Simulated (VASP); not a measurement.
# SrMg (P-6m2) in VASP: further runs

Runs on SrMg. Level: PBEsol. Tasks: single point.

Everything below comes from runs of VASP 6.6.1. Logs are shortened: lines on timing, memory, paths and dates and some standing lists are left out, and cuts for length are marked.

## (1) The cell of the first run

It takes space group P-6m2 (No. 187, hexagonal). The conventional cell has a = 3.983 Å, b = 3.983 Å, c = 5.495 Å, α = 90.00°, β = 90.00°, γ = 120.00°. Within 4.7 Å of Sr (site symmetry -6m2) lie 6 Mg at 3.58 Å and 6 Sr at 3.98 Å. Within 4.7 Å of Mg (site symmetry -6m2) lie 6 Sr at 3.58 Å and 6 Mg at 3.98 Å.

## (2) Single point, PBEsol

INCAR reads:

```
ALGO     = Normal         # electronic algorithm
EDIFF    = 1E-7           # SCF threshold, eV
ENCUT    = 520            # plane-wave cutoff, eV
GGA      = PS             # functional
ISIF     = 2              # what is computed and relaxed
ISMEAR   = -1             # smearing method
LASPH    = T              # aspherical terms in the spheres
LCHARG   = T              # write CHGCAR
LELF     = T              # ELF
LREAL    = F              # projectors in reciprocal space
LVHAR    = T            
LWAVE    = F              # write WAVECAR
NBANDS   = 13             # bands
NELM     = 100            # most SCF steps
PREC     = Accurate       # precision mode
SIGMA    = 0.05           # smearing width, eV
```

KPOINTS reads:

```
k-points
0
Gamma
  7 7 4
```

POSCAR reads:

```
SrMg
1.0
    3.9829882902      0.0000000000      0.0000000000
   -1.9914941451      3.4493694239      0.0000000000
    0.0000000000      0.0000000000      5.4946264407
Sr Mg
1 1
Direct
    0.0000000000      0.0000000000      0.0000000000
    0.6666666667      0.3333333333      0.5000000000
```

Potentials or basis: VASP PAW PBE potentials, release 64 (Sr_sv, Mg).

Launch:

```bash
> cat potpaw_PBE.64/Sr_sv/POTCAR potpaw_PBE.64/Mg/POTCAR > POTCAR
> mpirun -np 1 vasp_std > vasp.out
```

OUTCAR:

```text
EDIFF = 1E-7
   ENCUT = 520
   GGA = PS
   ISIF = 2
   ISMEAR = -1
   LASPH = T
   LREAL = F
   NELM = 100
   PREC = Accurate

 ion  position               nearest neighbor table
   1  0.000  0.000  0.000-   2 3.58   2 3.58   2 3.58   2 3.58   2 3.58   2 3.58
   2  0.667  0.333  0.500-   1 3.58   1 3.58   1 3.58   1 3.58   1 3.58   1 3.58

  LATTYP: Found a hexagonal cell.
 ALAT       =     3.9829882902
 C/A-ratio  =     1.3795236241

  Lattice vectors:

 A1 = (   3.9829882902,   0.0000000000,   0.0000000000)
 A2 = (  -1.9914941451,   3.4493694239,   0.0000000000)
 A3 = (   0.0000000000,   0.0000000000,   5.4946264407)

Analysis of symmetry for initial positions (statically):
=====================================================================
 Subroutine PRICEL returns:
 Original cell was already a primitive cell.

 Routine SETGRP: Setting up the symmetry group for a
 hexagonal supercell.

 Subroutine GETGRP returns: Found 12 space group operations
 (whereof 12 operations were pure point group operations)
 out of a pool of 24 trial point group operations.

The static configuration has the point symmetry D_3h.

Analysis of symmetry for dynamics (positions and initial velocities):
=====================================================================
 Subroutine PRICEL returns:
 Original cell was already a primitive cell.

 Routine SETGRP: Setting up the symmetry group for a
 hexagonal supercell.

 Subroutine GETGRP returns: Found 12 space group operations
 (whereof 12 operations were pure point group operations)
 out of a pool of 24 trial point group operations.

The dynamic configuration has the point symmetry D_3h.

 Subroutine INISYM returns: Found 12 space group operations
 (whereof 12 operations are pure point group operations),
 and found     1 'primitive' translations

----------------------------------------------------------------------------------------

                                     Primitive cell

  volume of cell :      75.4896

  direct lattice vectors                    reciprocal lattice vectors
     3.982988290  0.000000000  0.000000000     0.251067773  0.144954030  0.000000000
    -1.991494145  3.449369424  0.000000000     0.000000000  0.289908061  0.000000000
     0.000000000  0.000000000  5.494626441     0.000000000  0.000000000  0.181995994

  length of vectors
     3.982988290  3.982988621  5.494626441     0.289908085  0.289908061  0.181995994

  position of ions in fractional coordinates (direct lattice)
     0.000000000  0.000000000  0.000000000
     0.666666667  0.333333333  0.500000000

  ion indices of the primitive-cell ions
   primitive index   ion index
                 1           1
                 2           2

----------------------------------------------------------------------------------------

 KPOINTS: k-points

Automatic generation of k-mesh.
 Grid dimensions read from file:
 generate k-points for:    7    7    4

 Generating k-lattice:

  Cartesian coordinates                     Fractional coordinates (reciprocal lattice)
     0.035866825  0.020707719  0.000000000     0.142857143 -0.000000000  0.000000000
     0.000000000  0.041415437  0.000000000     0.000000000  0.142857143  0.000000000
     0.000000000  0.000000000  0.045498998     0.000000000  0.000000000  0.250000000

  Length of vectors
     0.041415441  0.041415437  0.045498998

  Shift w.r.t. Gamma in fractional coordinates (k-lattice)
     0.000000000  0.000000000  0.000000000

 Subroutine IBZKPT returns following result:
 ===========================================

 Found     24 irreducible k-points:

 Following reciprocal coordinates:
            Coordinates               Weight
  0.000000  0.000000  0.000000      1.000000
  0.142857  0.000000  0.000000      6.000000
  0.285714 -0.000000  0.000000      6.000000
  0.428571  0.000000  0.000000      6.000000
  0.142857  0.142857  0.000000      6.000000
  0.285714  0.142857  0.000000     12.000000
[... 16 lines left out ...]
  0.428571  0.142857  0.500000      6.000000
  0.285714  0.285714  0.500000      6.000000
   k-points           NKPTS =     24   k-points in BZ     NKDIM =     24   number of bands    NBANDS=     13
   number of dos      NEDOS =    301   number of ions     NIONS =      2
   total plane-waves  NPLWV =  37800
   dimension x,y,z NGX =    30 NGY =   30 NGZ =   42
   dimension x,y,z NGXF=    60 NGYF=   60 NGZF=   84
   ions per type =               1   1
   NGX,Y,Z   is equivalent  to a cutoff of  12.52, 12.52, 12.71 a.u.
   NGXF,Y,Z  is equivalent  to a cutoff of  25.04, 25.04, 25.42 a.u.
 SYSTEM =  unknown system
   PREC   = accura    normal or accurate (medium, high low for compatibility)
   ISTART =      0    job   : 0-new  1-cont  2-samecut
   ICHARG =      2    charge: 1-file 2-atom 10-const
   ISPIN  =      1    spin polarized calculation?
   LNONCOLLINEAR =      F non collinear calculations
   LSORBIT =      F    spin-orbit coupling
   LASPH  =      T    aspherical Exc in radial PAW
   ENCUT  =  520.0 eV  38.22 Ry    6.18 a.u.   7.41  7.41 10.22*2*pi/ulx,y,z
   NELM   =    100;   NELMIN=  2; NELMDL= -5     # of ELM steps
   EDIFF  = 0.1E-06   stopping-criterion for ELM
   LREAL  =      F    real-space projection
   EDIFFG = 0.1E-05   stopping-criterion for IOM
   NSW    =      0    number of steps for IOM
   IBRION =     -1    ionic relax: 0-MD 1-quasi-New 2-CG
   NFREE  =      0    steps in history (QN), initial steepest desc. (CG)
   ISIF   =      2    stress and relaxation
   ISYM   =      2    0-nonsym 1-usesym 2-fastsym
   POTIM  = 0.5000    time-step for ionic-motion
   TEBEG  =    0.0;   TEEND  =   0.0 temperature during run
   PSTRESS=    0.0 pullay stress
   NELECT =      12.0000    total number of electrons
   NUPDOWN=      -1.0000    fix difference up-down
   EMIN   =  10.00;   EMAX   =-10.00  energy-range for DOS
   EFERMI =   0.00;   METHOD = LEGACY
   ISMEAR =    -1;   SIGMA  =   0.05  broadening in eV -4-tet -1-fermi 0-gaus
   EFERMI_NEDOS =   21; number of points for ismear=-14 and -15
   IALGO  =     38    algorithm
   IMIX   =      4    mixing-type and parameters
     AMIX     =   0.40;   BMIX     =  1.00
     AMIX_MAG =   1.60;   BMIX_MAG =  1.00
  volume/ion in A,a.u.               =      37.74       254.71
  Fermi-wavevector in a.u.,A,eV,Ry     =   0.886828  1.675863 10.700501  0.786465
  Thomas-Fermi vector in A             =   2.008046
   LORBIT       =      0    0 simple, 1 ext, 2 COOP (PROOUT), +10 PAW based schemes
   GGA     = PS    functional components
   LHFCALC =     F    Hartree Fock is set to
   AEXX    =    0.0000 exact exchange contribution
   IVDW    =     0    specifies the selected vdW correction
   LEPSILON=     F    determine dielectric tensor
   LRPA    =     F    only Hartree local field effects (RPA)
 non-spin polarized calculation
  energy-cutoff  :      520.00
  volume of cell :       75.49
 maximum number of plane-waves:      2067
 NGX is ok and might be reduce to    30
   NGX = 15   NGY = 15   NGZ = 21

 number of electron      12.0000000 magnetization

 Free energy of the ion-electron system (eV)
  ---------------------------------------------------
  ext. energy  EPLUGINS =         0.00000000
  ---------------------------------------------------
  free energy    TOTEN  =        -3.31530621 eV

  energy without entropy =       -3.30264243  energy(sigma->0) =       -3.30897432

 E-fermi :   1.8233     XC(G=0):  -7.9042

 val. band max:        1.8211132136   @ k =   0.2857   0.1429   0.0000
 cond. band min:       1.9133461216   @ k =   0.2857   0.2857   0.0000
 fundamental gap:      0.0922329080
 Fermi energy:         1.8233101097

 k-point     1 :       0.0000    0.0000    0.0000
  band No.  band energies     occupation
      1     -34.2462      2.00000
      2     -16.3088      2.00000
      3     -16.1328      2.00000
      4     -16.1328      2.00000
      5      -3.0387      2.00000
      6       1.2964      1.99995
      7       2.2761      0.00023
      8       4.4369      0.00000
      9       4.4369      0.00000
     10       6.2643      0.00000
     11       6.2643      0.00000
     12       7.8789      0.00000
     13       8.9058      0.00000

 k-point     2 :       0.1429    0.0000    0.0000
  band No.  band energies     occupation
      1     -34.2416      2.00000
      2     -16.2995      2.00000
      3     -16.1939      2.00000
      4     -16.1467      2.00000
      5      -2.7438      2.00000
      6       1.6184      1.96736
      7       2.2270      0.00062
      8       3.7525      0.00000
      9       4.7395      0.00000
     10       6.0619      0.00000
     11       6.2537      0.00000
     12       6.8699      0.00000
     13       8.3506      0.00000

 k-point     3 :       0.2857   -0.0000    0.0000
  band No.  band energies     occupation
      1     -34.2311      2.00000
      2     -16.3277      2.00000
      3     -16.2784      2.00000
      4     -16.1776      2.00000
      5      -1.9113      2.00000
      6       2.1384      0.00366
      7       2.2351      0.00053
      8       2.5994      0.00000
      9       5.3524      0.00000
     10       5.5047      0.00000
     11       5.6761      0.00000
     12       6.0475      0.00000
     13       7.6250      0.00000
[... 305 lines left out ...]
 k-point    23 :       0.4286    0.1429    0.5000
  band No.  band energies     occupation
      1     -34.2203      2.00000
      2     -16.4256      2.00000
      3     -16.2647      2.00000
      4     -16.2434      2.00000
      5       0.1164      2.00000
      6       1.3950      1.99962
      7       1.5042      1.99662
      8       2.5586      0.00000
      9       3.5359      0.00000
     10       4.6052      0.00000
     11       6.9440      0.00000
     12       7.5900      0.00000
     13       7.7027      0.00000

 k-point    24 :       0.2857    0.2857    0.5000
  band No.  band energies     occupation
      1     -34.2192      2.00000
      2     -16.3838      2.00000
      3     -16.3028      2.00000
      4     -16.2625      2.00000
      5       0.2655      2.00000
      6       1.7248      1.75518
      7       1.7742      1.45486
      8       2.6073      0.00000
      9       2.6236      0.00000
     10       4.5089      0.00000
     11       6.8576      0.00000
     12       7.2107      0.00000
     13       7.5631      0.00000

------------------------ aborting loop because EDIFF is reached ----------------------------------------

  FORCE on cell =-STRESS in cart. coord.  units (eV):
  Direction    XX          YY          ZZ          XY          YZ          ZX
  --------------------------------------------------------------------------------------
  -------------------------------------------------------------------------------------
  Total        0.1040703      0.1040703      0.0581462      0.0000000     -0.0000000      0.0000000
  in kB        2.2087697      2.2087702      1.2340849      0.0000000     -0.0000000      0.0000000
  external PRESSURE =       1.8838749 kB  Pullay stress =       0.0000000 kB

 VOLUME and BASIS-vectors are now :
 -----------------------------------------------------------------------------
  energy-cutoff  :      520.00
  volume of cell :       75.49
      direct lattice vectors                 reciprocal lattice vectors
     3.982988290  0.000000000  0.000000000     0.251067773  0.144954030  0.000000000
    -1.991494145  3.449369424  0.000000000     0.000000000  0.289908061  0.000000000
     0.000000000  0.000000000  5.494626441     0.000000000  0.000000000  0.181995994

 POSITION                                       TOTAL-FORCE (eV/Angst)
 -----------------------------------------------------------------------------------
      0.00000      0.00000      0.00000         0.000000      0.000000      0.000000
      1.99149      1.14979      2.74731         0.000000      0.000000      0.000000
 -----------------------------------------------------------------------------------
    total drift:                                0.000000      0.000000     -0.000000

  FREE ENERGIE OF THE ION-ELECTRON SYSTEM (eV)
  ---------------------------------------------------
  free  energy   TOTEN  =        -3.3153062082 eV

  energy  without entropy=       -3.3026424260  energy(sigma->0) =       -3.30897432
```

It used 50 s of CPU time on 1 thread of AMD EPYC 7R13 Processor (Zen 3) (shared host).

Results:

| Quantity | Value |
| --- | --- |
| Free energy | -3.3153 eV |
| Pressure | 0.2 GPa |
| Band gap on the k mesh | zero (band 6 reaches 2.16 eV, above the bottom of band 7 at 1.50 eV) |

Stress tensor (GPa, compression positive):
```
0.22 0.00 0.00
0.00 0.22 0.00
0.00 0.00 0.12
```

Caveat: the PAW data sets were made with another functional, which shifts forces and pressure a little.

(Part 1 of 2 ends here.)
